LDA usually makes band gaps too small, yet for cubic FeSi it gives 0.15 eV where the measured optical onset is 0.060 eV. The levels meant to open gaps further, r2SCAN and TB-mBJ, go to 0.33 and 0.39 eV. The vibrations are odd too: LDA and PBEsol agree on 234.2 cm⁻¹ for the lowest infrared mode, and both are 14 % too high.

**The measurement**

"Unconventional Charge Gap Formation in FeSi" (1993, Physical Review Letters) converts the infrared reflectivity of polished single crystals to conductivity by Kramers–Kronig analysis. At 20 K the steep rise in conductivity extrapolates to zero at 500 cm⁻¹, which the paper takes as an estimate of the gap. It ignores a weak tail below, possibly due to impurities or the surface. The rise extends to 700 cm⁻¹, so its top would give about 0.09 eV. Activated fits to resistivity (695 K) and susceptibility (650 K) also give energies of about 0.06 eV. The paper sets the resistivity value beside the onset as it stands; if the fitted exponent is $\Delta/T$, an intrinsic semiconductor would have a gap twice as wide. It also cites barriers of order 0.1 eV.

Phonon peaks lie at 205, 332 and 466 cm⁻¹, and possibly at 820 cm⁻¹.

**The plan**

The onset is set against the smallest direct gap, computed with VASP 6.6.1. LDA and PBE are the cheap baseline; r2SCAN and TB-mBJ should widen the gap for moderate extra effort. Hybrid gaps, whose exchange converges slowly with the mesh, and PBE phonons were planned but did not finish in time. For phonons, LDA and PBEsol normally give adequate forces. The nuclei are static, and spin–orbit coupling and excitons are left out.

The PBEsol phonon run first relaxes the cell (`ISIF = 3`), then displaces atoms both ways by 0.015 Å (`IBRION = 6`, `NFREE = 2`).

Input:

```
=== INCAR.step1 ===
SYSTEM = FeSi
PREC = Accurate ; ENCUT = 600
EDIFF = 1E-8 ; ISMEAR = 0
SIGMA = 0.03 ; LREAL = .FALSE.
LASPH = .TRUE. ; NELM = 80
ALGO = Fast ; ISIF = 3
LWAVE = .FALSE. ; LCHARG = .FALSE.
GGA = PS ; KPAR = 2
IBRION = 2 ; NSW = 40
EDIFFG = -0.002
=== INCAR.step2 ===
SYSTEM = FeSi
PREC = Accurate ; ENCUT = 600
EDIFF = 1E-8 ; ISMEAR = 0
SIGMA = 0.03 ; LREAL = .FALSE.
LASPH = .TRUE. ; NELM = 80
ALGO = Fast ; ISIF = 2
LWAVE = .FALSE. ; LCHARG = .FALSE.
GGA = PS ; KPAR = 2
IBRION = 6 ; NFREE = 2
POTIM = 0.015 ; NSW = 1
=== KPOINTS ===
Automatic mesh
0
G
  8 8 8
  0 0 0
=== POSCAR at the start ===
FeSi
1.0
    4.4062665076      0.0000000000      0.0000000000
   -0.0000000000      4.4062665076      0.0000000000
    0.0000000000     -0.0000000000      4.4062665076
  Fe              Si
     4     4
Direct
     0.1372158926830286    0.1372158926830286    0.1372158926830286
     0.3627841073169713    0.8627841073169714    0.6372158926830286
     0.6372158926830286    0.3627841073169713    0.8627841073169714
     0.8627841073169714    0.6372158926830286    0.3627841073169713
     0.8410393182158028    0.8410393182158028    0.8410393182158028
     0.6589606817841972    0.1589606817841972    0.3410393182158027
     0.3410393182158027    0.6589606817841972    0.1589606817841972
     0.1589606817841972    0.3410393182158027    0.6589606817841972
=== PAW datasets ===
Fe Si (PBE set)
[the cell comes from an earlier relaxation]
```

Command:

```
cp INCAR.step1 INCAR
mpirun -np 2 vasp_std > vasp.out
cp CONTCAR POSCAR
cp INCAR.step2 INCAR
mpirun -np 2 vasp_std > vasp.out
```

Printed output ([...] marks what is left out):

```
--- OSZICAR ---
[last line of the first step]
   4 F= -.63821695E+02 E0= -.63821688E+02  d E =-.163616E-05
--- OUTCAR ---
 The point group associated with its full space group is T   .
 Subroutine INISYM returns: Found 12 space group operations
 Found     45 irreducible k-points:
[...]
   1 f  =   14.431964 THz    90.678705 2PiTHz  481.398505 cm-1    59.685781 meV
   2 f  =   14.431964 THz    90.678705 2PiTHz  481.398505 cm-1    59.685781 meV
   3 f  =   14.431964 THz    90.678705 2PiTHz  481.398505 cm-1    59.685781 meV
   4 f  =   12.407063 THz    77.955877 2PiTHz  413.855081 cm-1    51.311467 meV
   5 f  =   11.297313 THz    70.983109 2PiTHz  376.837790 cm-1    46.721910 meV
   6 f  =   11.297313 THz    70.983109 2PiTHz  376.837790 cm-1    46.721910 meV
   7 f  =   11.297313 THz    70.983109 2PiTHz  376.837790 cm-1    46.721910 meV
   8 f  =   10.627568 THz    66.774982 2PiTHz  354.497524 cm-1    43.952072 meV
   9 f  =   10.627568 THz    66.774982 2PiTHz  354.497524 cm-1    43.952072 meV
  10 f  =   10.567412 THz    66.397010 2PiTHz  352.490934 cm-1    43.703286 meV
  11 f  =   10.567412 THz    66.397010 2PiTHz  352.490934 cm-1    43.703286 meV
  12 f  =   10.567412 THz    66.397010 2PiTHz  352.490934 cm-1    43.703286 meV
  13 f  =    9.179690 THz    57.677691 2PiTHz  306.201488 cm-1    37.964129 meV
  14 f  =    9.179690 THz    57.677691 2PiTHz  306.201488 cm-1    37.964129 meV
  15 f  =    9.179690 THz    57.677691 2PiTHz  306.201488 cm-1    37.964129 meV
  16 f  =    7.492076 THz    47.074103 2PiTHz  249.908760 cm-1    30.984723 meV
  17 f  =    7.021424 THz    44.116908 2PiTHz  234.209494 cm-1    29.038263 meV
  18 f  =    7.021424 THz    44.116908 2PiTHz  234.209494 cm-1    29.038263 meV
  19 f  =    7.021424 THz    44.116908 2PiTHz  234.209494 cm-1    29.038263 meV
  20 f  =    6.382672 THz    40.103514 2PiTHz  212.903037 cm-1    26.396600 meV
  21 f  =    6.382672 THz    40.103514 2PiTHz  212.903037 cm-1    26.396600 meV
  22 f/i=    0.001083 THz     0.006804 2PiTHz    0.036121 cm-1     0.004478 meV
  23 f/i=    0.001083 THz     0.006804 2PiTHz    0.036121 cm-1     0.004478 meV
  24 f/i=    0.001083 THz     0.006804 2PiTHz    0.036121 cm-1     0.004478 meV
```

The run used 16 min of wall time (31 min of CPU time) on 2 MPI ranks of Intel Xeon Platinum 8488C (Sapphire Rapids), shared host; peak memory 1 GiB.

The relaxation ends with an energy change near $10^{-6}$ eV, and the three acoustic modes are practically zero. The threefold infrared modes are read from lines 17–19 and 1–3.

**The comparison**

All computed values lie above the measured ones.

| quantity | level | computed | measured | computed − measured | CPU time in min (processor) |
| --- | --- | --- | --- | --- | --- |
| optical gap (onset, against direct) (eV) | LDA at the PBEsol cell | 0.15 | ≈0.060 | +0.087 | 2.8 (Xeon 6975P) |
|  | PBE at the PBEsol cell | 0.17 |  | +0.11 | 2.4 (Xeon 6975P) |
|  | r2SCAN at the PBEsol cell | 0.33 |  | +0.27 | 7.6 (Xeon 6975P) |
|  | TB-mBJ at the PBEsol cell | 0.39 |  | +0.33 | 4.4 (Xeon 6975P) |
| lowest infrared mode, T (TO) (cm⁻¹) | LDA | 234.2 | 205 | +29.2 (+14.2 %) | 51 (Xeon 8488C) |
|  | PBEsol | 234.2 |  | +29.2 (+14.2 %) | 31 (Xeon 8488C) |
| highest infrared mode, T (TO) (cm⁻¹) | LDA | 488.0 | 466 | +22.0 (+4.7 %) | 51 (Xeon 8488C) |
|  | PBEsol | 481.4 |  | +15.4 (+3.3 %) | 31 (Xeon 8488C) |

The gap runs took minutes of CPU time, r2SCAN about three times as much as PBE.

**The vibrations**

The relaxed PBEsol cell has $a = 4.406$ Å, against a usual room-temperature value of 4.49 Å (recalled). Even allowing for thermal expansion, it is well over 1 % short. With a Grüneisen parameter between 1 and 2, the usual range (recalled), this should raise optical modes by roughly 5 to 10 %. That is more than the PBEsol miss at 466 cm⁻¹, so a longer cell could leave this mode too low, but it is only about a third to two thirds of the miss at 205 cm⁻¹. Anharmonicity might take off another 1 to 3 % (a recalled range). The LDA cell is smaller still, 4.373 Å, yet its lowest mode is no higher, so these runs do not confirm a simple volume effect. How much of the 14 % is left over stays open; phonons computed at the measured cell would tell. The Kramers–Kronig analysis is no likely culprit: the low-frequency termination hardly matters above about 120 cm⁻¹, and the high-frequency one matters mainly far above the phonons.

The strong 332 cm⁻¹ peak is left unassigned: PBEsol has infrared modes at 306.2, 352.5 and 376.8 cm⁻¹, and computed intensities would be needed to choose. The possible 820 cm⁻¹ feature lies far above every computed zone-centre mode, so it cannot plausibly be a fundamental.

**The gap**

By a rough rule for compounds of heavier elements, not computed for FeSi, zero-point motion lowers the measured gap by 0.02 to 0.1 eV. At the upper end of that range it would account for most or all of the LDA and PBE excess, at the lower end for only a small part. It cannot account for the 0.27 and 0.33 eV of r2SCAN and TB-mBJ. A PBE optics run on the 8×8×8 mesh also puts the strongest peak of the imaginary dielectric function at 0.36 eV, far above the measured rise. That run used a broadening of 0.1 eV, larger than the measured gap, on a coarse mesh, so the position is rough, and a peak always lies above its onset; still, matching the edge would not yet mean matching the spectrum. Excitons should matter little where the low-frequency dielectric function reaches about 300. Spin–orbit splitting in iron d bands may count for a few hundredths of an eV; the orbital character of the band edges was not projected. The edges lie away from symmetry points, so a denser mesh could only lower the sampled gaps. The 0.03 eV smearing is well below even the smallest computed gap, so it should disturb the bands little.

All four gaps were computed at the short PBEsol cell, which probably widens them, but only a little: on the same mesh the LDA direct gap is 0.155 eV at LDA's own, still smaller cell, against 0.147 eV here. An r2SCAN relaxation ends at 4.405 Å with a direct gap of 0.33 eV, so its own cell changes nothing. Runs at 4.49 Å would size the effect.

The paper cites earlier local density calculations with a gap of about 0.1 eV. The smallest gaps computed here are indirect, 0.11, 0.16, 0.32 and 0.37 eV in table order, so LDA agrees with that value. The paper holds that band theory gets the gap roughly right but fails on the charge response: spectral weight lost on cooling is spread over an energy of order eV. If about one carrier is involved, the lost weight implies an effective mass of order 50, against 5 to 10 from band calculations. The gap has also mostly filled in by 200 K, earlier than simple thermal activation would suggest. The paper favours a Kondo insulator. Correlation that narrows the bands would also shrink the gap, which fits the sign of the misses but is not tested here.

**What the measurement decides**

The onset speaks against the r2SCAN and TB-mBJ gaps at this cell, even if it is read at the top of the rise. It cannot choose between LDA and PBE, which differ by only 0.026 eV before rounding. Nor do the two phonon peaks separate LDA from PBEsol: the lower mode is the same in both, and the upper differs by 6.6 cm⁻¹ between cells of different size, less than the uncertain volume correction, which could reverse the order.

1 further measured value of the paper is in no table here: no computed quantity was matched to it for the same kind, units and conditions.
